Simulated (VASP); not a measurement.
# Be16C7 (a cell with a defect) in VASP: a series of runs, part 2 of 3

VASP 6.6.1. Earlier steps stand in the parts before.

### 3 Single point, PBE

File INCAR:

```
PREC     = Accurate       # precision mode
ENCUT    = 520            # plane-wave cutoff, eV
EDIFF    = 1E-6           # SCF threshold, eV
ISMEAR   = 0              # smearing method
SIGMA    = 0.1            # smearing width, eV
LREAL    = Auto         
LASPH    = True           # aspherical terms in the spheres
NELM     = 100            # most SCF steps
ALGO     = Normal         # electronic algorithm
ISIF     = 2              # what is computed and relaxed
LWAVE    = False          # write WAVECAR
LCHARG   = False          # write CHGCAR
GGA      = PE             # functional
NBANDS   = 47             # bands
```

File KPOINTS:

```
Automatic mesh
0
Gamma
  3 3 3
```

File POSCAR:

```
Be16C7
1.0
    0.0000000000      4.3887940000      4.3887940000
    4.3887940000      0.0000000000      4.3887940000
    4.3887940000      4.3887940000      0.0000000000
Be C
16 7
Direct
    0.1211035423      0.1161014848      0.1386475419
    0.3619515976      0.3793010107      0.3662833115
    0.1194199363      0.1372389545      0.6085267388
    0.3826417918      0.3778719165      0.8769620994
    0.1615706957      0.6608773390      0.0802900523
    0.3688852792      0.8682317967      0.3854381181
    0.1226003089      0.6219233575      0.6420995153
    0.3867721976      0.8861137023      0.8627152471
    0.6305715192      0.1299016313      0.1236673446
    0.8379430659      0.3372818364      0.4035954980
    0.6127150192      0.1119934087      0.6369089094
    0.8768711860      0.3762008424      0.8882836606
    0.6168127281      0.6204533637      0.1386362632
    0.8799751139      0.8612200755      0.3662727164
    0.6378613350      0.6187572258      0.6085496380
    0.8785788305      0.8819674608      0.8769585677
    0.0071989025      0.0186583148     -0.0162305408
   -0.0076779635     -0.0205215829      0.5107881573
   -0.0003071459      0.4990983856      0.3893415822
    0.4997647417     -0.0009069690      0.0088469634
    0.4997533491     -0.0009028676      0.4952981389
    0.5193293420      0.5065269639     -0.0162150468
    0.4801461404      0.4916531740      0.5108001196
```

Potentials or basis: VASP PAW PBE potentials, release 64 (Be, C).

Run with:

```console
> cat potpaw_PBE.64/Be/POTCAR potpaw_PBE.64/C/POTCAR > POTCAR
> mpirun -np 1 vasp_std > vasp.out
```

OUTCAR:

```text
PREC = Accurate
   ENCUT = 520
   EDIFF = 1E-6
   ISMEAR = 0
   LREAL = Auto
   LASPH = True
   NELM = 100
   ISIF = 2
   GGA = PE

 ion  position               nearest neighbor table
   1  0.121  0.116  0.139-  17 1.86  18 1.89  20 1.92  10 2.15   6 2.17  12 2.17  14 2.18   8 2.23
                             4 2.30
   2  0.362  0.379  0.366-  23 1.90  21 1.93  19 1.93  22 1.95   3 2.13   9 2.16   5 2.16  13 2.18
                             7 2.28  11 2.29
   3  0.119  0.137  0.609-  17 1.90  21 1.93  19 1.93  18 1.95   2 2.13   6 2.16  10 2.16  16 2.18
                            12 2.28   8 2.29
   4  0.383  0.378  0.877-  23 1.86  22 1.89  20 1.92   5 2.15   9 2.17   7 2.17  15 2.18  11 2.23
                             1 2.30
   5  0.162  0.661  0.080-  19 1.69  22 1.82  17 1.82   8 1.98  16 2.15   4 2.15  14 2.16   2 2.16
[... 15 lines left out ...]
  13  0.617  0.620  0.139-  22 1.87  23 1.89  20 1.92  10 2.15   6 2.17  12 2.17   2 2.18   8 2.23
                            16 2.30
  14  0.880  0.861  0.366-  18 1.90  21 1.93  19 1.93  17 1.95  15 2.13   9 2.16   5 2.16   1 2.18
                             7 2.28  11 2.29
  15  0.638  0.619  0.609-  22 1.90  21 1.93  19 1.93  23 1.95  14 2.13   6 2.16  10 2.16   4 2.18
                            12 2.28   8 2.29
  16  0.879  0.882  0.877-  18 1.86  17 1.89  20 1.92   5 2.15   9 2.17   7 2.17   3 2.18  11 2.23
                            13 2.30
  17  0.007  0.019  0.984-  12 1.82   5 1.82   1 1.86  16 1.89   3 1.90   9 1.91   8 1.92  14 1.95

  18  0.992  0.979  0.511-   7 1.82  10 1.82  16 1.86   1 1.89  14 1.90   6 1.91  11 1.92   3 1.95

  19  1.000  0.499  0.389-   5 1.69  10 1.69  15 1.93   3 1.93  14 1.93   2 1.93
  20  0.500  0.999  0.009-  11 1.89   8 1.89   9 1.91   6 1.91  13 1.92   1 1.92   4 1.92  16 1.92

  21  0.500  0.999  0.495-   8 1.86  11 1.87   6 1.88   9 1.88   2 1.93  14 1.93   3 1.93  15 1.93

  22  0.519  0.507  0.984-  12 1.82   5 1.82  13 1.87   4 1.89  15 1.90   9 1.91   8 1.92   2 1.95

  23  0.480  0.492  0.511-   7 1.82  10 1.82   4 1.86  13 1.89   2 1.90   6 1.91  11 1.92  15 1.95

  LATTYP: Found a face centered cubic cell.
 ALAT       =     8.7775880000

  Lattice vectors:

 A1 = (   0.0000000000,   4.3887940000,   4.3887940000)
 A2 = (   4.3887940000,   0.0000000000,   4.3887940000)
 A3 = (   4.3887940000,   4.3887940000,   0.0000000000)

Analysis of symmetry for initial positions (statically):
=====================================================================
 Subroutine PRICEL returns:
 Original cell was already a primitive cell.

 Routine SETGRP: Setting up the symmetry group for a
 face centered cubic supercell.

 Subroutine GETGRP returns: Found  1 space group operations
 (whereof  1 operations were pure point group operations)
 out of a pool of 48 trial point group operations.

The static configuration has the point symmetry C_1 .

Analysis of symmetry for dynamics (positions and initial velocities):
=====================================================================
 Subroutine PRICEL returns:
 Original cell was already a primitive cell.

 Routine SETGRP: Setting up the symmetry group for a
 face centered cubic supercell.

 Subroutine GETGRP returns: Found  1 space group operations
 (whereof  1 operations were pure point group operations)
 out of a pool of 48 trial point group operations.

The dynamic configuration has the point symmetry C_1 .

[... 110 lines left out ...]
  0.333333 -0.333333 -0.333333      2.000000
   k-points           NKPTS =     14   k-points in BZ     NKDIM =     14   number of bands    NBANDS=     47
   number of dos      NEDOS =    301   number of ions     NIONS =     23
   total plane-waves  NPLWV = 110592
   dimension x,y,z NGX =    48 NGY =   48 NGZ =   48
   dimension x,y,z NGXF=    96 NGYF=   96 NGZF=   96
   ions per type =              16   7
   NGX,Y,Z   is equivalent  to a cutoff of  12.86, 12.86, 12.86 a.u.
   NGXF,Y,Z  is equivalent  to a cutoff of  25.71, 25.71, 25.71 a.u.
 SYSTEM =  unknown system
   PREC   = accura    normal or accurate (medium, high low for compatibility)
   ISTART =      0    job   : 0-new  1-cont  2-samecut
   ICHARG =      2    charge: 1-file 2-atom 10-const
   ISPIN  =      1    spin polarized calculation?
   LNONCOLLINEAR =      F non collinear calculations
   LSORBIT =      F    spin-orbit coupling
   LASPH  =      T    aspherical Exc in radial PAW
   ENCUT  =  520.0 eV  38.22 Ry    6.18 a.u.  11.54 11.54 11.54*2*pi/ulx,y,z
   NELM   =    100;   NELMIN=  2; NELMDL= -5     # of ELM steps
   EDIFF  = 0.1E-05   stopping-criterion for ELM
   LREAL  =      T    real-space projection
   EDIFFG = 0.1E-04   stopping-criterion for IOM
   NSW    =      0    number of steps for IOM
   IBRION =     -1    ionic relax: 0-MD 1-quasi-New 2-CG
   NFREE  =      0    steps in history (QN), initial steepest desc. (CG)
   ISIF   =      2    stress and relaxation
   ISYM   =      2    0-nonsym 1-usesym 2-fastsym
   POTIM  = 0.5000    time-step for ionic-motion
   TEBEG  =    0.0;   TEEND  =   0.0 temperature during run
   PSTRESS=    0.0 pullay stress
   NELECT =      60.0000    total number of electrons
   NUPDOWN=      -1.0000    fix difference up-down
   EMIN   =  10.00;   EMAX   =-10.00  energy-range for DOS
   EFERMI =   0.00;   METHOD = LEGACY
   ISMEAR =     0;   SIGMA  =   0.10  broadening in eV -4-tet -1-fermi 0-gaus
   EFERMI_NEDOS =   21; number of points for ismear=-14 and -15
   IALGO  =     38    algorithm
   IMIX   =      4    mixing-type and parameters
     AMIX     =   0.40;   BMIX     =  1.00
     AMIX_MAG =   1.60;   BMIX_MAG =  1.00
  volume/ion in A,a.u.               =       7.35        49.61
  Fermi-wavevector in a.u.,A,eV,Ry     =   1.159053  2.190293 18.278127  1.343404
  Thomas-Fermi vector in A             =   2.295650
   LORBIT       =      0    0 simple, 1 ext, 2 COOP (PROOUT), +10 PAW based schemes
   GGA     = PE    functional components
   LHFCALC =     F    Hartree Fock is set to
   AEXX    =    0.0000 exact exchange contribution
   IVDW    =     0    specifies the selected vdW correction
   LEPSILON=     F    determine dielectric tensor
   LRPA    =     F    only Hartree local field effects (RPA)
 non-spin polarized calculation
 Gauss-broadening in eV      SIGMA  =   0.10
  energy-cutoff  :      520.00
  volume of cell :      169.07
 maximum number of plane-waves:      4576
 NGX is ok and might be reduce to    48
   NGX = 23   NGY = 23   NGZ = 23

 number of electron      60.0000001 magnetization

 Free energy of the ion-electron system (eV)
  ---------------------------------------------------
  ext. energy  EPLUGINS =         0.00000000
  ---------------------------------------------------
  free energy    TOTEN  =      -124.29050979 eV

  energy without entropy =     -124.26407380  energy(sigma->0) =     -124.27729180

 E-fermi :   7.8549     XC(G=0): -11.0858

 val. band max:        7.8140978400   @ k =   0.0000   0.0000   0.0000
 cond. band min:       7.8690822333   @ k =  -0.3333   0.3333   0.0000
 fundamental gap:      0.0549843933
 Fermi energy:         7.8549293574

 k-point     1 :       0.0000    0.0000    0.0000
  band No.  band energies     occupation
      1      -7.6962      2.00000
      2      -5.3572      2.00000
      3      -5.3400      2.00000
      4      -4.9525      2.00000
      5      -4.7679      2.00000
      6      -4.6297      2.00000
[... 619 lines left out ...]
     41      12.8570      0.00000
     42      12.9831      0.00000
 [bands above 42 left out]

------------------------ aborting loop because EDIFF is reached ----------------------------------------

  FORCE on cell =-STRESS in cart. coord.  units (eV):
  Direction    XX          YY          ZZ          XY          YZ          ZX
  --------------------------------------------------------------------------------------
  -------------------------------------------------------------------------------------
  Total       -8.8417078     -8.8467717      7.3117742      1.2620204     -0.0241267     -0.0232679
  in kB      -83.7878713    -83.8358587     69.2895542     11.9594548     -0.2286354     -0.2204969
  external PRESSURE =     -32.7780586 kB  Pullay stress =       0.0000000 kB

 VOLUME and BASIS-vectors are now :
 -----------------------------------------------------------------------------
  energy-cutoff  :      520.00
  volume of cell :      169.07
      direct lattice vectors                 reciprocal lattice vectors
     0.000000000  4.388794000  4.388794000    -0.113926514  0.113926514  0.113926514
     4.388794000  0.000000000  4.388794000     0.113926514 -0.113926514  0.113926514
     4.388794000  4.388794000  0.000000000     0.113926514  0.113926514 -0.113926514

 POSITION                                       TOTAL-FORCE (eV/Angst)
 -----------------------------------------------------------------------------------
      1.11804      1.13999      1.04104        -0.359106     -0.108407     -0.209025
      3.27222      3.19607      3.25320        -0.018246     -0.162985     -0.163618
      3.27301      3.19481      1.12642        -0.018158     -0.158446      0.157428
      5.50721      5.52814      3.33774        -0.358635     -0.110946      0.205424
      3.25283      1.06148      3.60956        -0.281230     -0.281481     -0.648697
      5.50210      3.31057      5.42945        -0.035784     -0.035595      0.092350
[... 15 lines left out ...]
      6.54067      6.59686      4.50227        -0.100735     -0.235500     -0.219652
      4.39956      4.34906      4.26503        -0.232074     -0.102590      0.222753
 -----------------------------------------------------------------------------------
    total drift:                                0.003146     -0.000691      0.006802

  FREE ENERGIE OF THE ION-ELECTRON SYSTEM (eV)
  ---------------------------------------------------
  free  energy   TOTEN  =      -124.2905097938 eV

  energy  without entropy=     -124.2640738049  energy(sigma->0) =     -124.27729180
```

Run time: 5.8 min. Hardware: 1 thread of Intel Xeon Platinum 8259CL at 2.50GHz (Skylake/Cascade Lake), shared host; peak memory 0.34 GiB.

What came out:

- Free energy: -124.2905 eV
- Pressure: -3.3 GPa
- Largest force: 3.712 eV/Å
- Band gap on the k mesh: none (metal or under the smearing width)

Forces on the atoms (eV/Å):
```
Be  -0.359 -0.108 -0.209
Be  -0.018 -0.163 -0.164
Be  -0.018 -0.158  0.157
Be  -0.359 -0.111  0.205
Be  -0.281 -0.281 -0.649
Be  -0.036 -0.036  0.092
Be   0.173  0.173  0.155
Be  -0.109 -0.109 -0.146
Be  -0.036 -0.036 -0.092
Be  -0.279 -0.279  0.654
Be  -0.108 -0.109  0.149
Be   0.175  0.175 -0.153
Be  -0.109 -0.360 -0.210
Be  -0.161 -0.018 -0.163
Be  -0.159 -0.017  0.158
Be  -0.111 -0.359  0.205
C   -0.236 -0.099 -0.221
C   -0.100 -0.234  0.220
C    2.623  2.627  0.004
C   -0.105 -0.107  0.001
C   -0.053 -0.052  0.000
C   -0.101 -0.235 -0.220
C   -0.232 -0.103  0.223
```

Levels at points of the mesh, in eV from the Fermi level:
```
           k point  band 27  band 28  band 29  band 30  band 31  band 32  band 33  band 34
(0.00, 0.00, 0.00)    -1.81    -1.74    -1.64    -0.04     0.79     0.88     1.82     2.68
```

Caveat: the k mesh is coarse (spacing up to 0.41 Å⁻¹), so the values aren't converged.

### 4 Single point, PBE

File INCAR:

```
PREC = Accurate
ENCUT = 520
EDIFF = 1E-6
ISMEAR = 0
SIGMA = 0.1
LREAL = Auto
LASPH = T
NELM = 60
ALGO = Normal
ISIF = 2
LWAVE = F
LCHARG = F
GGA = PE
NBANDS = 47
```

File KPOINTS:

```
regular mesh
0
Gamma
  3 3 3
```

File POSCAR:

```
Be16C7
1.0
    0.0000000000      4.3887940000      4.3887940000
    4.3887940000      0.0000000000      4.3887940000
    4.3887940000      4.3887940000      0.0000000000
Be C
16 7
Direct
    0.1196055226      0.1280652498      0.1407657776
    0.3709505390      0.3791240828      0.3603952475
    0.1194141261      0.1284457644      0.6113586101
    0.3706026075      0.3793175301      0.8896160312
    0.1782273217      0.6773471254      0.0724629591
    0.3665600390      0.8657324768      0.3838973759
    0.1175697697      0.6167073460      0.6325898413
    0.3906539017      0.8898197318      0.8596531302
    0.6329770775      0.1321319707      0.1173602589
    0.8212597812      0.3204338139      0.4288761332
    0.6088785439      0.1079493592      0.6416447206
    0.8819745242      0.3811198475      0.8686854521
    0.6289968269      0.6187744287      0.1407631573
    0.8799980131      0.8699635936      0.3603705255
    0.6292467817      0.6185682217      0.6113801422
    0.8802075240      0.8697436015      0.8896283353
    0.0086709470      0.0259825364     -0.0173617171
   -0.0090627402     -0.0281367729      0.5185619330
   -0.0003907679      0.4990159028      0.2506800274
    0.4997874131     -0.0010463011      0.0086390475
    0.4998011982     -0.0010338831      0.4925604847
    0.5268257066      0.5078193463     -0.0173326659
    0.4726971692      0.4900935200      0.5185924653
```

Potentials or basis: VASP PAW PBE potentials, release 64 (Be, C).

Run with:

```console
> cat potpaw_PBE.64/Be/POTCAR potpaw_PBE.64/C/POTCAR > POTCAR
> mpirun -np 1 vasp_std > vasp.out
```

OUTCAR:

```text
PREC = Accurate
   ENCUT = 520
   EDIFF = 1E-6
   ISMEAR = 0
   LREAL = Auto
   LASPH = T
   NELM = 60
   ISIF = 2
   GGA = PE

 ion  position               nearest neighbor table
   1  0.120  0.128  0.141-  17 1.89  18 1.92  20 1.93   6 2.15  10 2.16  14 2.19   4 2.20  12 2.24
                             8 2.28
   2  0.371  0.379  0.360-  23 1.89  22 1.92  21 1.93   9 2.15   5 2.16  13 2.19   3 2.20   7 2.24
                            11 2.28
   3  0.119  0.128  0.611-  17 1.89  18 1.93  21 1.93   6 2.15  10 2.16  16 2.19   2 2.20  12 2.24
                             8 2.29
   4  0.371  0.379  0.890-  23 1.89  22 1.92  20 1.93   9 2.15   5 2.16  15 2.19   1 2.20   7 2.24
                            11 2.28
   5  0.178  0.677  0.072-  19 1.57  22 1.79  17 1.79   8 1.86  14 2.16   2 2.16  16 2.16   4 2.16
[... 15 lines left out ...]
  13  0.629  0.619  0.141-  22 1.89  23 1.92  20 1.93   6 2.15  10 2.16   2 2.19  16 2.20  12 2.24
                             8 2.28
  14  0.880  0.870  0.360-  18 1.89  17 1.92  21 1.93   9 2.15   5 2.16   1 2.19  15 2.20   7 2.24
                            11 2.28
  15  0.629  0.619  0.611-  22 1.89  23 1.92  21 1.93   6 2.15  10 2.16   4 2.19  14 2.20  12 2.24
                             8 2.28
[... 243 lines left out ...]
      4      -4.9689      2.00000
      5      -4.8508      2.00000
      6      -4.6676      2.00000
[... 619 lines left out ...]
     41      12.6065      0.00000
     42      12.9656      0.00000
 [bands above 42 left out]

------------------------ aborting loop because EDIFF is reached ----------------------------------------

  FORCE on cell =-STRESS in cart. coord.  units (eV):
  Direction    XX          YY          ZZ          XY          YZ          ZX
  --------------------------------------------------------------------------------------
  -------------------------------------------------------------------------------------
  Total      -11.7665731    -11.7648679     21.7549015     -0.5507751     -0.0018088     -0.0011172
  in kB     -111.5051677   -111.4890081    206.1589141     -5.2193841     -0.0171411     -0.0105874
  external PRESSURE =      -5.6117539 kB  Pullay stress =       0.0000000 kB

 VOLUME and BASIS-vectors are now :
 -----------------------------------------------------------------------------
  energy-cutoff  :      520.00
  volume of cell :      169.07
      direct lattice vectors                 reciprocal lattice vectors
     0.000000000  4.388794000  4.388794000    -0.113926514  0.113926514  0.113926514
     4.388794000  0.000000000  4.388794000     0.113926514 -0.113926514  0.113926514
     4.388794000  4.388794000  0.000000000     0.113926514  0.113926514 -0.113926514

 POSITION                                       TOTAL-FORCE (eV/Angst)
 -----------------------------------------------------------------------------------
      1.17984      1.14272      1.08698         0.029853      0.015377      0.002822
      3.24560      3.20973      3.29192        -0.014990     -0.030524     -0.003523
      3.24685      3.20721      1.08781        -0.014674     -0.031661      0.002974
      5.56909      5.53084      3.29125         0.032148      0.014143     -0.004012
      3.29076      1.10023      3.75494        -0.000243      0.001004      0.021141
      5.48437      3.29360      5.40828         0.000566      0.000136     -0.009527
[... 15 lines left out ...]
      6.54144      6.62485      4.54084         0.012981     -0.013076     -0.057267
      4.42692      4.35057      4.22549        -0.013664      0.012990      0.059472
 -----------------------------------------------------------------------------------
    total drift:                                0.000908      0.001012     -0.002568

  FREE ENERGIE OF THE ION-ELECTRON SYSTEM (eV)
  ---------------------------------------------------
  free  energy   TOTEN  =      -121.2401097623 eV

  energy  without entropy=     -121.2189585598  energy(sigma->0) =     -121.22953416
```

OSZICAR:

```text
N       E                     dE             d eps       ncg     rms          rms(c)
DAV:   1     0.139601988674E+03    0.13960E+03   -0.26135E+04  1316   0.114E+03
DAV:   2    -0.111064898650E+03   -0.25067E+03   -0.23597E+03  1710   0.225E+02
DAV:   3    -0.129220666265E+03   -0.18156E+02   -0.17912E+02  1680   0.558E+01
DAV:   4    -0.129762429046E+03   -0.54176E+00   -0.54038E+00  1816   0.114E+01
DAV:   5    -0.129771307882E+03   -0.88788E-02   -0.88731E-02  1665   0.129E+00    0.144E+01
DAV:   6    -0.121677469897E+03    0.80938E+01   -0.24460E+01  1628   0.157E+01    0.545E+00
DAV:   7    -0.121345519098E+03    0.33195E+00   -0.20076E+00  1649   0.591E+00    0.351E+00
DAV:   8    -0.121245322470E+03    0.10020E+00   -0.20638E-01  1745   0.226E+00    0.105E+00
DAV:   9    -0.121240292316E+03    0.50302E-02   -0.19984E-02  1752   0.721E-01    0.228E-01
DAV:  10    -0.121240029910E+03    0.26241E-03   -0.27896E-03  1681   0.243E-01    0.124E-01
DAV:  11    -0.121240114310E+03   -0.84400E-04   -0.10963E-03  1640   0.119E-01    0.521E-02
DAV:  12    -0.121240107174E+03    0.71362E-05   -0.23953E-04  1769   0.649E-02    0.233E-02
DAV:  13    -0.121240110434E+03   -0.32598E-05   -0.50245E-05  1672   0.314E-02    0.132E-02
DAV:  14    -0.121240109762E+03    0.67181E-06   -0.73275E-06  1672   0.113E-02
   1 F= -.12124011E+03 E0= -.12122953E+03  d E =-.211512E-01
```

It took 6.6 min on 1 thread of Intel Xeon Platinum 8259CL at 2.50GHz (Skylake/Cascade Lake), shared host; peak memory 0.35 GiB.

What came out:

| Quantity | Value |
| --- | --- |
| Free energy | -121.2401 eV |
| Pressure | -0.6 GPa |
| Largest force | 0.063 eV/Å |
| Band gap on the k mesh | none (metal or under the smearing width) |

Forces in eV/Å, atoms in the order of the input:
```
Be   0.030  0.015  0.003
Be  -0.015 -0.031 -0.004
Be  -0.015 -0.032  0.003
Be   0.032  0.014 -0.004
Be   0.000  0.001  0.021
Be   0.001  0.000 -0.010
Be   0.000 -0.001 -0.041
Be  -0.001 -0.001  0.004
Be   0.000 -0.001  0.011
Be  -0.002 -0.001 -0.019
Be   0.001  0.001 -0.003
Be   0.001  0.000  0.041
Be   0.016  0.031  0.003
Be  -0.031 -0.015 -0.004
Be  -0.033 -0.015  0.004
Be   0.014  0.033 -0.005
C   -0.013  0.013 -0.051
C    0.015 -0.014  0.060
C    0.000  0.002 -0.013
C   -0.006 -0.007  0.000
C    0.007  0.006  0.001
C    0.013 -0.013 -0.057
C   -0.014  0.013  0.059
```

Stress tensor (GPa, compression positive):
```
-11.15  -0.52   0.00
 -0.52 -11.15   0.00
  0.00   0.00  20.62
```

Caveat: the k mesh is coarse (spacing up to 0.41 Å⁻¹), so the values aren't converged.

(Continued in part 3 of 3.)
